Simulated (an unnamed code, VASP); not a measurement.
## SnWO4: VASP beside the unnamed code

One calculation is typed for both programs; each brings its own data sets. How far apart do they land? The cell is taken from a series of runs on this material, whose earlier steps may have relaxed, scaled, displaced or heated it; both programs get it as it stands.

Program: the unnamed code. Level of theory: plane waves, with VASP 6.6.1 beside it; r2SCAN. Results are calculated unless marked as measured.

### 1. Starting point

The structure is orthorhombic, space group Pnna (No. 52). The conventional cell has a = 5.628 Å, b = 11.715 Å, c = 5.017 Å, α = 90.00°, β = 90.00°, γ = 90.00°. Nearest to Sn lie 4 O at 2.18 to 2.37 Å. W has 6 O at 1.79 to 2.14 Å nearest. Nearest to O lie 2 W at 1.79 to 2.14 Å. O has 1 W at 1.89 Å and 2 Sn at 2.18 to 2.37 Å nearest. Farther neighbours and most contacts between anions are not listed.

### 2. VASP: single point, r2SCAN

A single point takes one fixed geometry, so differences don't come from the geometry; what else differs is listed under the comparison.

Lines of VASP's logs that name or quote its potential files are left out.

INCAR

```
SYSTEM = SnWO4
PREC = Accurate
ENCUT = 660
EDIFF = 1E-06
NELM = 120
ISMEAR = -1
SIGMA = 0.02
LREAL = .FALSE.
ALGO = Normal
METAGGA = R2SCAN
LASPH = .TRUE.
NBANDS = 112
LORBIT = 11
LWAVE = .FALSE.
LCHARG = .FALSE.
ISIF = 2
GGA_COMPAT = .FALSE.
EFERMI = MIDGAP
LMIXTAU = .TRUE.
KPAR = 4
```

POSCAR

```
SnWO4
1.0
    5.6279353211      0.0000000000      0.0000000000
    0.0000000000     11.7146549110      0.0000000000
    0.0000000000      0.0000000000      5.0168541571
Sn W O
4 4 16
Direct
    0.2500000000      0.0000000000      0.2131986566
    0.2500000000      0.5000000000      0.2868013434
    0.7500000000      0.0000000000      0.7868013434
    0.7500000000      0.5000000000      0.7131986566
    0.6615313190      0.2500000000      0.2500000000
    0.8384686810      0.7500000000      0.2500000000
    0.3384686810      0.7500000000      0.7500000000
    0.1615313190      0.2500000000      0.7500000000
    0.3689163375      0.2963955713      0.9989612211
    0.1310836625      0.7036044287      0.9989612211
    0.3689163375      0.2036044287      0.5010387789
    0.1310836625      0.7963955713      0.5010387789
    0.6310836625      0.7036044287      0.0010387789
    0.8689163375      0.2963955713      0.0010387789
    0.6310836625      0.7963955713      0.4989612211
    0.8689163375      0.2036044287      0.4989612211
    0.0965263677      0.3950941111      0.6011804929
    0.4034736323      0.6049058889      0.6011804929
    0.0965263677      0.1049058889      0.8988195071
    0.4034736323      0.8950941111      0.8988195071
    0.9034736323      0.6049058889      0.3988195071
    0.5965263677      0.3950941111      0.3988195071
    0.9034736323      0.8950941111      0.1011804929
    0.5965263677      0.1049058889      0.1011804929
```

KPOINTS

```
Automatic mesh
0
Gamma
4 2 6
0 0 0
```

Potentials, in the order of the species: Sn_d, W and O (PBE family, release 64).

Launch:

```
mpirun -np 4 vasp_std
```

Numbers of over 12 decimals in the logs are rounded to 6 here.

What it wrote:

```text
[banner, memory and clock lines left out]
running    4 mpi-ranks, on    1 nodes
 distrk:  each k-point on    1 cores,    4 groups
 distr:  one band on    1 cores,    1 groups

 POSCAR found type information on POSCAR SnW O
 POSCAR found :  3 types and      24 ions
|                                                                             |
|               ----> ADVICE to this user running VASP <----                  |
|                                                                             |
|     You have a (more or less) 'large supercell' and for larger cells it     |
|     might be more efficient to use real-space projection operators.         |
|     Therefore, try LREAL= Auto in the INCAR file.                           |
|     Mind: For very accurate calculation, you might also keep the            |
|     reciprocal projection scheme (i.e. LREAL=.FALSE.).                      |
|                                                                             |

|                                                                             |
|               ----> ADVICE to this user running VASP <----                  |
|                                                                             |
|     You enforced a specific xc type in the INCAR file but a different       |
|     [... a line on the potential file left out ...]
|     I HOPE YOU KNOW WHAT YOU ARE DOING!                                     |
|                                                                             |

 LDA part: xc-table for (None), standard interpolation
 POSCAR, INCAR and KPOINTS ok, starting setup
 FFT: planning ... GRIDC
 FFT: planning ... GRID_SOFT
 FFT: planning ... GRID
 WAVECAR not read
 entering main loop
       N       E                     dE             d eps       ncg     rms          rms(c)
DAV:   1     0.276241446730E+04    0.27624E+04   -0.89567E+04  5936   0.239E+03
DAV:   2     0.189375842685E+03   -0.25730E+04   -0.24107E+04  5864   0.747E+02
DAV:   3    -0.460746056747E+03   -0.65012E+03   -0.60854E+03  6040   0.291E+02
DAV:   4    -0.529602778361E+03   -0.68857E+02   -0.67278E+02  6296   0.102E+02
DAV:   5    -0.532735403655E+03   -0.31326E+01   -0.31083E+01  6792   0.218E+01    0.104E+02
DAV:   6    -0.475378191506E+03    0.57357E+02   -0.14697E+02  7448   0.457E+01    0.266E+01
DAV:   7    -0.457393796027E+03    0.17984E+02   -0.22292E+01  6792   0.202E+01    0.337E+01
DAV:   8    -0.458744000917E+03   -0.13502E+01   -0.79830E+00  6288   0.134E+01    0.211E+01
DAV:   9    -0.447327937940E+03    0.11416E+02   -0.33040E+00  5720   0.947E+00    0.269E+00
DAV:  10    -0.447960817808E+03   -0.63288E+00   -0.11242E+00  5824   0.457E+00    0.933E-01
DAV:  11    -0.447967022569E+03   -0.62048E-02   -0.56022E-02  7704   0.115E+00    0.450E-01
DAV:  12    -0.448066672895E+03   -0.99650E-01   -0.48115E-02  6264   0.120E+00    0.307E-01
DAV:  13    -0.448085692676E+03   -0.19020E-01   -0.11761E-02  5696   0.548E-01    0.181E-01
DAV:  14    -0.448076323110E+03    0.93696E-02   -0.97748E-03  5688   0.458E-01    0.467E-02
DAV:  15    -0.448087670015E+03   -0.11347E-01   -0.59790E-03  5696   0.369E-01    0.317E-02
DAV:  16    -0.448087113056E+03    0.55696E-03   -0.35656E-04  6680   0.977E-02    0.194E-02
DAV:  17    -0.448087775185E+03   -0.66213E-03   -0.27875E-04  5912   0.848E-02    0.194E-02
DAV:  18    -0.448087774037E+03    0.11483E-05   -0.33409E-05  5720   0.298E-02    0.337E-03
DAV:  19    -0.448087800446E+03   -0.26408E-04   -0.76406E-06  5552   0.143E-02    0.158E-03
DAV:  20    -0.448087807113E+03   -0.66675E-05   -0.34258E-06  4912   0.938E-03    0.281E-03
DAV:  21    -0.448087806973E+03    0.13971E-06   -0.25000E-07  3256   0.326E-03
   1 F= -.44808781E+03 E0= -.44808781E+03  d E =-.969493E-17
```

From OUTCAR (step 2):

```text
ion  position               nearest neighbor table
   1  0.250  0.000  0.213-  19 2.18  20 2.18  23 2.37  24 2.37   3 3.53   3 3.53
   2  0.250  0.500  0.287-  17 2.18  18 2.18  21 2.37  22 2.37   4 3.53   4 3.53
   3  0.750  0.000  0.787-  23 2.18  24 2.18  19 2.37  20 2.37   1 3.53   1 3.53
   4  0.750  0.500  0.713-  21 2.18  22 2.18  17 2.37  18 2.37   2 3.53   2 3.53
   5  0.662  0.250  0.250-  14 1.79  16 1.79  22 1.89  24 1.89   9 2.14  11 2.14
   6  0.838  0.750  0.250-  13 1.79  15 1.79  21 1.89  23 1.89  10 2.14  12 2.14
   7  0.338  0.750  0.750-  10 1.79  12 1.79  18 1.89  20 1.89  13 2.14  15 2.14
   8  0.162  0.250  0.750-   9 1.79  11 1.79  17 1.89  19 1.89  14 2.14  16 2.14
   9  0.369  0.296  0.999-   8 1.79   5 2.14
  10  0.131  0.704  0.999-   7 1.79   6 2.14
  11  0.369  0.204  0.501-   8 1.79   5 2.14
  12  0.131  0.796  0.501-   7 1.79   6 2.14
  13  0.631  0.704  0.001-   6 1.79   7 2.14
  14  0.869  0.296  0.001-   5 1.79   8 2.14
  15  0.631  0.796  0.499-   6 1.79   7 2.14
  16  0.869  0.204  0.499-   5 1.79   8 2.14
  17  0.097  0.395  0.601-   8 1.89   2 2.18   4 2.37
  18  0.403  0.605  0.601-   7 1.89   2 2.18   4 2.37
  19  0.097  0.105  0.899-   8 1.89   1 2.18   3 2.37
  20  0.403  0.895  0.899-   7 1.89   1 2.18   3 2.37
  21  0.903  0.605  0.399-   6 1.89   4 2.18   2 2.37
  22  0.597  0.395  0.399-   5 1.89   4 2.18   2 2.37
  23  0.903  0.895  0.101-   6 1.89   3 2.18   1 2.37
  24  0.597  0.105  0.101-   5 1.89   3 2.18   1 2.37

  LATTYP: Found a simple orthorhombic cell.
 ALAT       =     5.0168541571
 B/A-ratio  =     1.1218056465
 C/A-ratio  =     2.3350598890

 Subroutine GETGRP returns: Found  8 space group operations
 (whereof  2 operations were pure point group operations)

The static configuration has the point symmetry S_2 .
 The point group associated with its full space group is D_2h.

 Found     24 irreducible k-points:

   k-points           NKPTS =     24   k-points in BZ     NKDIM =     24   number of bands    NBANDS=    112

   dimension x,y,z NGX =    48 NGY =   98 NGZ =   42
   dimension x,y,z NGXF=    96 NGYF=  196 NGZF=   84

   ENCUT  =  660.0 eV  48.51 Ry    6.96 a.u.  11.79 24.54 10.51*2*pi/ulx,y,z

   NELECT =     176.0000    total number of electrons

 k-points in reciprocal lattice and weights: Automatic mesh
   0.00000000  0.00000000  0.00000000       0.021
   0.25000000  0.00000000  0.00000000       0.042
   0.50000000  0.00000000  0.00000000       0.021
   0.00000000  0.50000000  0.00000000       0.021
   0.25000000  0.50000000  0.00000000       0.042
   0.50000000  0.50000000  0.00000000       0.021
   0.00000000  0.00000000  0.16666667       0.042
   0.25000000  0.00000000  0.16666667       0.083
   0.50000000  0.00000000  0.16666667       0.042
[...]
0.25000000  0.50000000  0.50000000       0.042
   0.50000000  0.50000000  0.50000000       0.021

 average (electrostatic) potential at core
       1-107.3187       2-107.3187       3-107.3187       4-107.3187       5 -49.1444
       6 -49.1444       7 -49.1444       8 -49.1444       9 -75.1720      10 -75.1720
      11 -75.1720      12 -75.1720      13 -75.1720      14 -75.1720      15 -75.1720
      16 -75.1720      17 -74.5897      18 -74.5897      19 -74.5897      20 -74.5897
      21 -74.5897      22 -74.5897      23 -74.5897      24 -74.5897

 E-fermi :   4.6896

 k-point     1 :       0.0000    0.0000    0.0000
  band No.  band energies     occupation
    ...
     84       2.2871      2.00000
     85       2.4090      2.00000
     86       3.3044      2.00000
     87       3.8685      2.00000
     88       3.8824      2.00000
     89       5.4281      0.00000
     90       5.4797      0.00000
     91       6.1429      0.00000
     92       6.2086      0.00000
     93       6.5940      0.00000
    ...

 k-point     2 :       0.2500    0.0000    0.0000
  band No.  band energies     occupation
    ...
     84       2.0934      2.00000
     85       2.6800      2.00000
     86       3.2001      2.00000
     87       3.6486      2.00000
     88       3.8379      2.00000
     89       5.6771      0.00000
     90       5.7729      0.00000
     91       6.0472      0.00000
     92       6.3559      0.00000
     93       6.5704      0.00000
    ...

 k-point     3 :       0.5000    0.0000    0.0000
  band No.  band energies     occupation
    ...
     84       1.9164      2.00000
     85       3.2376      2.00000
     86       3.2376      2.00000
     87       3.3134      2.00000
     88       3.3134      2.00000
     89       6.2126      0.00000
     90       6.2126      0.00000
     91       6.4162      0.00000
     92       6.4162      0.00000
     93       6.7455      0.00000
    ...

  Total        0.7473997      1.5333920      0.9943197      0.0000000      0.0000000      0.0000000
  in kB        3.6203742      7.4276887      4.8164442      0.0000000      0.0000000      0.0000000
  external PRESSURE =       5.2881690 kB  Pullay stress =       0.0000000 kB

  energy-cutoff  :      660.00
  volume of cell :      330.76
      direct lattice vectors                 reciprocal lattice vectors
     5.627935321  0.000000000  0.000000000     0.177685056  0.000000000  0.000000000
     0.000000000 11.714654911  0.000000000     0.000000000  0.085363163  0.000000000
     0.000000000  0.000000000  5.016854157     0.000000000  0.000000000  0.199328099

 POSITION                                       TOTAL-FORCE (eV/Angst)
 -----------------------------------------------------------------------------------
      1.40698      0.00000      1.06959         0.000000      0.000000      0.087097
      1.40698      5.85733      1.43884         0.000000      0.000000     -0.087097
      4.22095      0.00000      3.94727         0.000000      0.000000     -0.087097
      4.22095      5.85733      3.57801         0.000000      0.000000      0.087097
      3.72306      2.92866      1.25421        -0.081592      0.000000      0.000000
      4.71885      8.78599      1.25421         0.081592      0.000000      0.000000
      1.90488      8.78599      3.76264         0.081592      0.000000      0.000000
      0.90909      2.92866      3.76264        -0.081592      0.000000      0.000000
      2.07624      3.47217      5.01164         0.071363      0.056486      0.080799
      0.73773      8.24248      5.01164        -0.071363     -0.056486      0.080799
      2.07624      2.38516      2.51364         0.071363     -0.056486     -0.080799
      0.73773      9.32950      2.51364        -0.071363      0.056486     -0.080799
      3.55170      8.24248      0.00521        -0.071363     -0.056486     -0.080799
      4.89020      3.47217      0.00521         0.071363      0.056486     -0.080799
      3.55170      9.32950      2.50322        -0.071363      0.056486      0.080799
      4.89020      2.38516      2.50322         0.071363     -0.056486      0.080799
      0.54324      4.62839      3.01603        -0.039804      0.127052     -0.035677
      2.27072      7.08626      3.01603         0.039804     -0.127052     -0.035677
      0.54324      1.22894      4.50925        -0.039804     -0.127052      0.035677
      2.27072     10.48572      4.50925         0.039804      0.127052      0.035677
      5.08469      7.08626      2.00082         0.039804     -0.127052      0.035677
      3.35721      4.62839      2.00082        -0.039804      0.127052      0.035677
      5.08469     10.48572      0.50761         0.039804      0.127052     -0.035677
      3.35721      1.22894      0.50761        -0.039804     -0.127052     -0.035677
 -----------------------------------------------------------------------------------
    total drift:                                0.000000      0.000000     -0.000000

  FREE ENERGIE OF THE ION-ELECTRON SYSTEM (eV)
  ---------------------------------------------------
  free  energy   TOTEN  =      -448.0878069733 eV

  energy  without entropy=     -448.0878069733  energy(sigma->0) =     -448.08780697

 total charge
# of ion       s       p       d       tot
------------------------------------------
    1        1.334   0.637  10.055  12.025
    2        1.334   0.637  10.055  12.025
    3        1.334   0.637  10.055  12.025
    4        1.334   0.637  10.055  12.025
    5        0.717   1.071   4.190   5.978
    6        0.717   1.071   4.190   5.978
    7        0.717   1.071   4.190   5.978
    8        0.717   1.071   4.190   5.978
    9        1.575   3.508   0.000   5.083
   10        1.575   3.508   0.000   5.083
   11        1.575   3.508   0.000   5.083
   12        1.575   3.508   0.000   5.083
   13        1.575   3.508   0.000   5.083
   14        1.575   3.508   0.000   5.083
   15        1.575   3.508   0.000   5.083
   16        1.575   3.508   0.000   5.083
   17        1.573   3.496   0.000   5.068
   18        1.573   3.496   0.000   5.068
   19        1.573   3.496   0.000   5.068
   20        1.573   3.496   0.000   5.068
   21        1.573   3.496   0.000   5.068
   22        1.573   3.496   0.000   5.068
   23        1.573   3.496   0.000   5.068
   24        1.573   3.496   0.000   5.068
--------------------------------------------------
tot         33.390  62.858  56.981 153.228

[... 3 further parts left out ...]
```

This run has no spin polarisation, so a moment on W, if there is one, isn't seen. The data set W keeps the semicore shell frozen, which is cheaper and a little less accurate.

[end of part 1 of 2]

[Lines on the potential files, build, host, timing and source positions are cut from VASP's logs without a mark.]

[Logs are printed without paths, hosts, clocks, repeated set-up lines and the standing remarks that a program may print on its own settings, such as how far it seeks lower states.]

[Hosts, paths, dates, database ids (printed as entryN), source tags and the programs' standing remarks are cut or masked in the printed files.]

[VASP runs that did not converge can be left out without a line of their own.]
